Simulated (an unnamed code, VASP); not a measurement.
# CaC2 in two plane-wave programs, part 2 of 2

Aim: how closely do two programs agree when they are given the same cell, functional and k mesh? The cell is taken from a series of VASP runs on this material, whose earlier steps may have relaxed, scaled or displaced it; both programs get it as it stands.

VASP 6.6.1 and the unnamed code.

So far. Step 2 (VASP: band structure, HSE06): The run ends at a pressure of -1.02 GPa, with forces up to 1.0 eV/Å.

### 3. The unnamed code: band structure, HSE06

Level of this step: the unnamed code beside VASP: Kohn-Sham DFT, plane waves, HSE06 (unnamed code).

The unnamed code runs on its default PAW (the set named soft_2) files.

The same cell, functional, mesh and smearing now go to the unnamed code, which takes its cutoff from its data sets.

input.yaml reads:

```yaml
crystal:
  lattice:
    - [-1.934299, 1.934299, 3.202111]
    - [1.934299, -1.934299, 3.202111]
    - [1.934299, 1.934299, -3.202111]
  atoms:
    - { symbol: Ca, position: [0.0, 0.0, 0.0] }
    - { symbol: C, position: [0.5986632771, 0.5986632771, 0.0] }
    - { symbol: C, position: [0.4013367229, 0.4013367229, 0.0] }
hamiltonian:
  xc: { exchange: pbe, correlation: pbe, exx: { coeff: 0.25, omega: 0.2 } }
  pseudopotentials: { kind: paw }
kpoints:
  mp_grid: { grid: [6, 6, 6] }
  band_path:
    path:
      - [0.0, 0.0, 0.0]
      - [0.0, 0.0, 0.5]
      - [-0.18245, 0.18245, 0.5]
      - [-0.34123, 0.34123, 0.34123]
      - [0.0, 0.0, 0.0]
      - [0.42857, 0.42857, -0.42857]
      - [0.5, 0.5, -0.5]
      - [0.34123, 0.65877, -0.34123]
      - [0.0, 0.5, 0.0]
      - [0.25, 0.25, 0.25]
      - [0.5, 0.5, -0.18245]
      - [0.5, 0.5, -0.5]
      - [0.25, 0.25, 0.25]
    npoints: 1
scf:
  occupations: { method: gaussian, width: 0.02 }
  n_extra_bands: 7
output:
  forces: true
  stress: true
  eigenvalues: true
  write_density: true
  write_potential: true
  elf: true
  volumetric_format: npy
```

Launch:

```
$ dft run input.yaml --threads 4 --pin off --max-ram 9216MiB --backend cpu --events-out ev --progress --plain --runs-dir out
```

Numbers of over 12 decimals in the logs are rounded to 6 here.

Log:

```text
Warning: output.stress: scf.convergence.dr2_threshold = 1e-7 eV (the SCF's general default) is looser than the 3e-10 eV advised for a printed stress (1e-10 eV for each atom of the cell: 3). What an SCF threshold leaves in a stress goes as its square root, and in the free energy as the threshold itself, and one threshold admits the most on a small cell: [figures from the program's tests cut] Set scf.convergence.dr2_threshold to 3e-10 eV or tighter. The threshold is an SCF's pass mark: one that does not reach it within its budget of iterations ends unconverged, or closes short of it on a stop that the run arms, and scf.convergence.dr2_threshold's page says what that costs each kind of run
Warning: output.stress: scf.exx.energy_threshold = 1e-6 eV is looser than the 3e-8 eV advised for a stress under a hybrid functional (1e-8 eV for each atom of the cell: 3). Every SCF of the exchange loop can meet its threshold on dr2 while the loop round them stops early: no threshold on dr2 bounds what that leaves in the stress. Set scf.exx.energy_threshold to 3e-8 eV or tighter. The threshold is the loop's pass mark: a loop that does not reach it within its budget of cycles ends unconverged, and scf.exx.energy_threshold's page has the law
scf.n_extra_bands = 7 over 9 filled bands (N_el = 18.0): the run solves 16 bands
Engine: dft, aarch64-unknown-linux-gnu
Pseudopotentials: kind: paw
Pseudopotential: Ca, paw, valence charge 10, recommended cutoff 420 eV (normal), Ca.paw
Pseudopotential: C, paw, valence charge 4, recommended cutoff 420 eV (normal), C.paw
Functional definition: unnamed
  parameter a_1 = 0.25
  parameter omega_1 = 0.2/angstrom
  exchange = pbe_x + (-a_1)*pbe_x_sr(omega_1) + a_1*exact_x_sr(omega_1)
  correlation = pbe_c
Crystal: 3 atoms, lattice volume = 47.923 Å³
Basis set: ecut = 420 eV, 943 PW (Γ), exchange–correlation on 60×60×60 points (8 copies of the dense FFT grid, shifted against one another)
Bands: 16, of which v1, the nominal top of the filled ones, is band 9 counted from 1 (8 counted from 0)
Symmetry: 16 space group operations
Space group: I4/mmm (ITA 139), of the structure as read, at distance tolerance 3.6e-5 Å
k-points: 30 of 216
Non-local potential: Ca, projectors of the file, l = 0: 3, l = 1: 2, l = 2: 2
Non-local potential: C, projectors of the file, l = 0: 2, l = 1: 2, l = 2: 1
PAW form: soft (Blöchl's): semilocal exchange-correlation on the pseudo side does not see the compensation charge
PAW frozen core: Ca, regenerated for the run's functional, and the local potential with it (the file was generated under x = pbe(κ = 0.804, μ = 0.219515), c = pbe(β = 0.066725))
PAW frozen core: C, regenerated for the run's functional, and the local potential with it (the file was generated under x = pbe(κ = 0.804, μ = 0.219515), c = pbe(β = 0.066725))
PAW one-centre angular grid: Ca, 110 points (default); XC on 64 Gauss nodes
PAW one-centre angular grid: C, 110 points (default); XC on 64 Gauss nodes
Initial density: superposition of atomic densities (neutral atoms: chi_scale 0, normalization atom), corrected by the library's trained network
Initial wavefunctions: pseudopotential atomic-orbital guess
Functional: x = pbe(κ = 0.804, μ = 0.219515), c = pbe(β = 0.066725), warm-up for x = pbe(κ = 0.804, μ = 0.219515) + 0.25 (exact − pbe) at short range (hse, ω = 0.2 Å⁻¹), c = pbe(β = 0.066725)
SCF iter   1: F=—  HF=-2318.701880 eV  |F-HF|=—  |Δ(HF+E_count)|=         —  Δρ=1.60e-3  dr2=4.97e-4  ethr=1.77e-3  ⟨swp⟩=10.2  Hψ=2725  notcnv=0
preconditioner: auto → none  [insulator: Δε(μ)=1.306 eV  Ē_g=16.493 eV  σ=0.020 eV  W_gap=1.00  n_scr=14 (ndim 8)  ℏωp=21.5 eV  f_vac=0.000  D(μ)=0.00/eV (n_scr^D=0)]
SCF iter   2: F=-2318.705306 eV  HF=-2318.704452 eV  |F-HF|=8.54e-4  |Δ(HF+E_count)|=   2.57e-3  Δρ=7.79e-4  dr2=1.05e-4  ethr=2.76e-6  ⟨swp⟩=4.8  Hψ=1461  notcnv=0  defer=9
SCF 1 stopped early in 2 iterations: F = -2318.705306 eV  dr2 = 1.05e-4
  greatest PAW one-centre occupation: 0.995 electrons in one spin orbital (limit 2), on the Ca atom at site 0 (counted from 0), in its partial waves of l = 0
Initial density: handed on by an earlier stage of this run
Initial wavefunctions: those handed on with the density
Functional: x = pbe(κ = 0.804, μ = 0.219515) + 0.25 (exact − pbe) at short range (hse, ω = 0.2 Å⁻¹), c = pbe(β = 0.066725)
Exchange kernel: α = 0.2500, screened, ω = 0.2000 Å⁻¹, Wigner–Seitz truncation, v(0) = 1130.4722 eV·Å³, q-mesh 6×6×6, nearest image of the exchange supercell L = 23.21 Å, pair-density grid 18×18×18, without the augmentation charges, whose exchange is taken in its separable form by FFT convolution over the k-point mesh (sized by the pseudopotential files, 24×24×24 at the most), smooth part of the exact exchange by density-matrix convolution
Frozen-core exchange: fock
SCF iter   1: F=—  HF=-2319.562794 eV  |F-HF|=—  |Δ(HF+E_count)|=         —  Δρ=5.36e-3  dr2=8.94e-3  ethr=5.82e-6  ⟨swp⟩=7.4  Hψ=2323  notcnv=0
preconditioner: auto → none  [insulator: Δε(μ)=2.553 eV  Ē_g=18.997 eV  σ=0.020 eV  W_gap=1.00  n_scr=14 (ndim 8)  ℏωp=21.5 eV  f_vac=0.000  D(μ)=0.00/eV (n_scr^D=0)]
SCF iter   2: F=—  HF=-2319.559642 eV  |F-HF|=—  |Δ(HF+E_count)|=   3.15e-3  Δρ=2.42e-3  dr2=1.67e-3  ethr=5.82e-6  ⟨swp⟩=4.1  Hψ=1523  notcnv=0
SCF iter   3: F=—  HF=-2319.564309 eV  |F-HF|=—  |Δ(HF+E_count)|=   4.67e-3  Δρ=7.20e-4  dr2=2.12e-4  ethr=5.82e-6  ⟨swp⟩=4.2  Hψ=1446  notcnv=0
iter 4 solved again at ethr=4.86e-8 eV; its pass at ethr=1.11e-6 eV (dr2=8.74e-6 eV) is discarded
SCF iter   4: F=—  HF=-2319.564250 eV  |F-HF|=—  |Δ(HF+E_count)|=   5.91e-5  Δρ=1.60e-4  dr2=1.44e-5  ethr=4.86e-8  ⟨swp⟩=2.5  Hψ=1706  notcnv=0
SCF iter   5: F=—  HF=-2319.564311 eV  |F-HF|=—  |Δ(HF+E_count)|=   6.12e-5  Δρ=1.26e-4  dr2=5.63e-6  ethr=4.86e-8  ⟨swp⟩=4.2  Hψ=1225  notcnv=0
SCF iter   6: F=-2319.564309 eV  HF=-2319.564309 eV  |F-HF|=4.82e-8  |Δ(HF+E_count)|=   1.48e-6  Δρ=1.59e-5  dr2=2.21e-7  ethr=3.04e-8  ⟨swp⟩=3.0  Hψ=856  notcnv=0
SCF 2 stopped early in 6 iterations: F = -2319.564309 eV  dr2 = 2.21e-7
  Residual-converged pass: ⟨swp⟩=4.0  Hψ=1074  notcnv=0  max |occ|·‖R‖ = 6.5e-6 eV (tolerance 6.7e-6 eV)  dr2=2.16e-7  dr2_onsite=3.86e-9  max |Δocc| = 0.0e0
  greatest PAW one-centre occupation: 0.996 electrons in one spin orbital (limit 2), on the Ca atom at site 0 (counted from 0), in its partial waves of l = 0
hybrid outer 1: dexx = +5.583e-3 eV, tail = 1.10e-5 eV
Exchange kernel: α = 0.2500, screened, ω = 0.2000 Å⁻¹, Wigner–Seitz truncation, v(0) = 1130.4722 eV·Å³, q-mesh 6×6×6, nearest image of the exchange supercell L = 23.21 Å, pair-density grid 18×18×18, without the augmentation charges, whose exchange is taken in its separable form by FFT convolution over the k-point mesh (sized by the pseudopotential files, 24×24×24 at the most), smooth part of the exact exchange by density-matrix convolution
Frozen-core exchange: fock
SCF iter   1: F=—  HF=-2319.564438 eV  |F-HF|=—  |Δ(HF+E_count)|=         —  Δρ=4.65e-5  dr2=4.85e-7  ethr=3.05e-7  ⟨swp⟩=5.5  Hψ=1413  notcnv=0
preconditioner: auto → none  [insulator: Δε(μ)=2.590 eV  Ē_g=18.997 eV  σ=0.020 eV  W_gap=1.00  n_scr=14 (ndim 8)  ℏωp=21.5 eV  f_vac=0.000  D(μ)=0.00/eV (n_scr^D=0)]
SCF iter   2: F=—  HF=-2319.564438 eV  |F-HF|=—  |Δ(HF+E_count)|=   1.34e-7  Δρ=1.64e-5  dr2=3.52e-8  ethr=2.21e-9  ⟨swp⟩=3.0  Hψ=986  notcnv=0
SCF iter   3: F=—  HF=-2319.564438 eV  |F-HF|=—  |Δ(HF+E_count)|=   1.20e-7  Δρ=2.72e-6  dr2=2.55e-9  ethr=1.29e-10  ⟨swp⟩=4.9  Hψ=1247  notcnv=0  defer=6
SCF iter   4: F=-2319.564438 eV  HF=-2319.564438 eV  |F-HF|=7.73e-12  |Δ(HF+E_count)|=  6.14e-10  Δρ=5.13e-7  dr2=1.65e-10  ethr=1.04e-11  ⟨swp⟩=3.2  Hψ=1026  notcnv=0  defer=1
SCF 3 converged in 4 iterations: F = -2319.564438 eV  dr2 = 1.65e-10
  Residual-converged pass: ⟨swp⟩=3.1  Hψ=935  notcnv=0  max |occ|·‖R‖ = 5.3e-7 eV (tolerance 5.4e-7 eV)  dr2=1.66e-10  dr2_onsite=2.85e-12  max |Δocc| = 0.0e0
hybrid outer 2: dexx = +1.989e-7 eV, tail = 4.19e-9 eV, Δε = 1.09e-3 eV (about 2.26e-5 eV left of the loop's levels), ΔF = 1.39e-3 eV/Å (tail 2.95e-4)
NSCF: frozen V_eff on 13 k-points
hybrid SCF converged: 2 outer / 10 inner (+2 warm-up), last move |dexx| = 1.99e-7 eV, tail = 4.19e-9 eV
Stability not checked: this state was not tested for a lower state beside it, because the functional holds exact exchange (a hybrid, or Hartree-Fock), whose exchange loop this test does not read (fock_operator; see scf.lower_state_search)
Free energy (F): -2319.564438 eV
Frozen-core exchange: fock
Harris-Foulkes:  -2319.564438 eV  (|F-HF|=7.73e-12)
Internal energy: -2319.564438 eV  (E = F + TS)
E sigma→0 (E₀):  -2319.564438 eV
Fermi energy:    5.304022 eV
--- Per-component energies (eV) ---
  E_band       = -182.765953
  E_kinetic    = 450.175056
  E_local      = -953.871229  (includes V_loc(G=0)·N_el)
  E_nonlocal   = 118.288607
  E_hartree    = 299.171315
  E_xc         = -186.216005
  E_vxc        = -229.408919  (∫ρ·V_xc dr)
  E_exx        = -46.122686  (= α·E_x^exact, valence–valence)
  E_paw        = -1056.558760  (= ΣΔE_a)
  E_vpaw       = -74.046561  (= ΣTr[D̂ρ^β])
  E_aug_tail   = 0.000007  (compensation charges beyond the density's cutoff)
  E_ewald      = -944.244020
  E_core_change = -0.186723  (= ΣΔE_core)
  E_smearing   = -0.000000  (= −TS)
  E_closure    = 0.000000  (closes the sum)
  Σ components = -2319.564438   (vs F -2319.564438, Δ=0.00e0)
--- Forces (eV/Å), atoms counted from 1 ---
  atom   1  Ca    -0.00000000     0.00000000     0.00000000
  atom   2  C     -0.00000000     0.00000000    -1.17942364
  atom   3  C      0.00000000     0.00000000     1.17942364
  max |Σ_I F_I| component: 4.44e-16 eV/Å
--- Stress (GPa, compression-positive) ---
        0.410457       0.000000       0.000000
        0.000000       0.410457      -0.000000
        0.000000       0.000000      -5.080765
  P = ⅓ Tr σ = -1.4200 GPa (-14.200 kbar)
--- Band table (eV; the first three rows and the last of 30) ---
  k-point 0: bands = [... 5 lower, 1.1092, 1.5385, 3.3831, 3.3831, 8.7563, 8.7563, 10.1019, 10.8523, ... 3 higher]
  k-point 1: bands = [... 5 lower, 1.0469, 1.2286, 2.9317, 3.1365, 8.0454, 9.8882, 11.0334, 11.4890, ... 3 higher]
  k-point 2: bands = [... 5 lower, 0.7941, 1.0771, 2.8046, 2.8452, 7.0107, 12.1466, 12.1891, 12.7637, ... 3 higher]
  k-point 29: bands = [... 5 lower, -0.9578, 2.6620, 2.6620, 4.0092, 8.8089, 11.4172, 12.3265, 12.7698, ... 3 higher]
```

Wall time 35 s (4 threads of Arm Neoverse V1, shared host); peak memory 1.3 GiB; 2.2 min of CPU time.

In the SCF lines HF is the Harris–Foulkes energy and dr2 the Hartree energy of the density residual, in eV; the loop may stop once dr2 is under the threshold and the program's other checks hold. Hψ counts applications of the Hamiltonian.

### 4. Comparison

Known differences besides the potentials themselves: exact exchange at q = 0 is treated differently, which shows on coarse meshes; VASP keeps PBE cores, the unnamed code makes them for the functional; the cutoff is 420 eV in the unnamed code and 520 eV in VASP; VASP takes a coarser grid for exact exchange (PRECFOCK = Fast). Total energies have different zeros and are not compared.

Both answers:

```
                                        quantity  unnamed  VASP  difference
                                  pressure (GPa)   -1.42  -1.02       -0.40
pressure without the unnamed code's Pulay correction (GPa)   -1.59  -1.02       -0.57
                   gap over the path points (eV)   2.589  2.580      +0.010
```

Forces (eV/Å; atoms numbered as in POSCAR):

```
atom       unnamed x, y, z          VASP x, y, z
 Ca1   0.000, 0.000, 0.000   0.000, 0.000, 0.000
  C2  0.000, 0.000, -1.179  0.000, 0.000, -1.047
  C3   0.000, 0.000, 1.179   0.000, 0.000, 1.047
```

Levels at points of the path, from each program's valence-band top (eV; 4 filled, then empty):

```
k (reciprocal lattice)                                 unnamed                                    VASP
     0.000 0.000 0.000  -2.90 -2.47 -0.63 -0.63 4.75 4.75 6.09  -2.91 -2.47 -0.64 -0.64 4.74 4.74 6.09
     0.000 0.000 0.500  -3.37 -2.61 -1.32 -1.15 2.59 7.73 8.49  -3.37 -2.62 -1.33 -1.15 2.58 7.73 8.50
    -0.182 0.182 0.500  -4.03 -2.35 -1.95 -0.65 4.29 8.00 8.07  -4.02 -2.35 -1.97 -0.65 4.29 8.00 8.08
    -0.341 0.341 0.341  -4.48 -2.60 -1.54 -0.40 6.66 7.09 8.01  -4.48 -2.61 -1.55 -0.41 6.66 7.09 8.01
     0.000 0.000 0.000  -2.90 -2.47 -0.63 -0.63 4.75 4.75 6.09  -2.91 -2.47 -0.64 -0.64 4.74 4.74 6.09
    0.429 0.429 -0.429   -4.96 -1.32 -1.32 0.00 4.85 7.42 8.29   -4.95 -1.33 -1.33 0.00 4.84 7.41 8.30
    0.500 0.500 -0.500   -4.97 -1.35 -1.35 0.00 4.80 7.41 8.32   -4.96 -1.36 -1.36 0.00 4.79 7.40 8.32
    0.341 0.659 -0.341  -4.48 -2.60 -1.54 -0.40 6.66 7.09 8.01  -4.48 -2.61 -1.55 -0.41 6.66 7.09 8.01
     0.000 0.500 0.000  -4.57 -2.24 -1.53 -0.90 6.32 7.59 8.05  -4.58 -2.25 -1.55 -0.90 6.32 7.59 8.05
     0.250 0.250 0.250  -3.84 -2.12 -2.12 -0.48 4.82 4.82 8.78  -3.84 -2.13 -2.13 -0.47 4.81 4.81 8.79
```

The forces differ by 62 meV/Å r.m.s., which is 12.6 % of the r.m.s. force of 0.49 eV/Å (both taken over all components). Among the levels compared at these points, filled levels agree within 16 meV and empty ones within 11 meV. The unnamed code's pressure holds a Pulay correction of 0.17 GPa; VASP's holds none.

### 5. Further runs

Further runs change the set-up of one program: the unnamed code's method, potentials or start, or VASP's data sets, cutoff or form of LDA. The table gives the unnamed code less VASP for each quantity, since a change that brings one quantity closer may part another.

```
                                        run  r.m.s. force difference (meV/Å)  pressure (GPa)  gap over the path points (eV)  pressure without the unnamed code's Pulay correction (GPa)
                                   as above                               62           -0.40                         0.0097                                             -0.57
                       cores kept as stored                               71           -0.43                          0.011                                             -0.60
norm-conserving potentials (cutoff 1116 eV)                               85            0.20                         -0.036
```

Wall times of the further runs, in the table's order: the unnamed code 35 s and the unnamed code 2 min, on 4 threads of Arm Neoverse V1, shared host.

### 6. Summary of results

| Item | Value |
| --- | --- |
| r.m.s. force difference (band structure, HSE06) | 13 % of the r.m.s. force |

**Reading.** The r.m.s. force difference is 13 % of the r.m.s. force (band structure, HSE06), beyond the 3 % picked in this series as the mark of a large difference. Band structure, HSE06, norm-conserving potentials (cutoff 1116 eV): r.m.s. force difference goes from 62 to 85 meV/Å; the difference in pressure goes from -0.40 to 0.20 GPa; the difference in gap over the path points goes from 0.0097 to -0.036 eV. 1 further run of this series is not shown here. How closely two codes agree says nothing of how well the functional describes the real material.

[Lines on the potential files, build, host, timing and source positions are cut from VASP's logs without a mark.]

[Logs are printed without paths, hosts, clocks, repeated set-up lines and the standing remarks that a program may print on its own settings, such as how far it seeks lower states.]

[Hosts, paths, dates, database ids (printed as entryN), source tags and the programs' standing remarks are cut or masked in the printed files.]
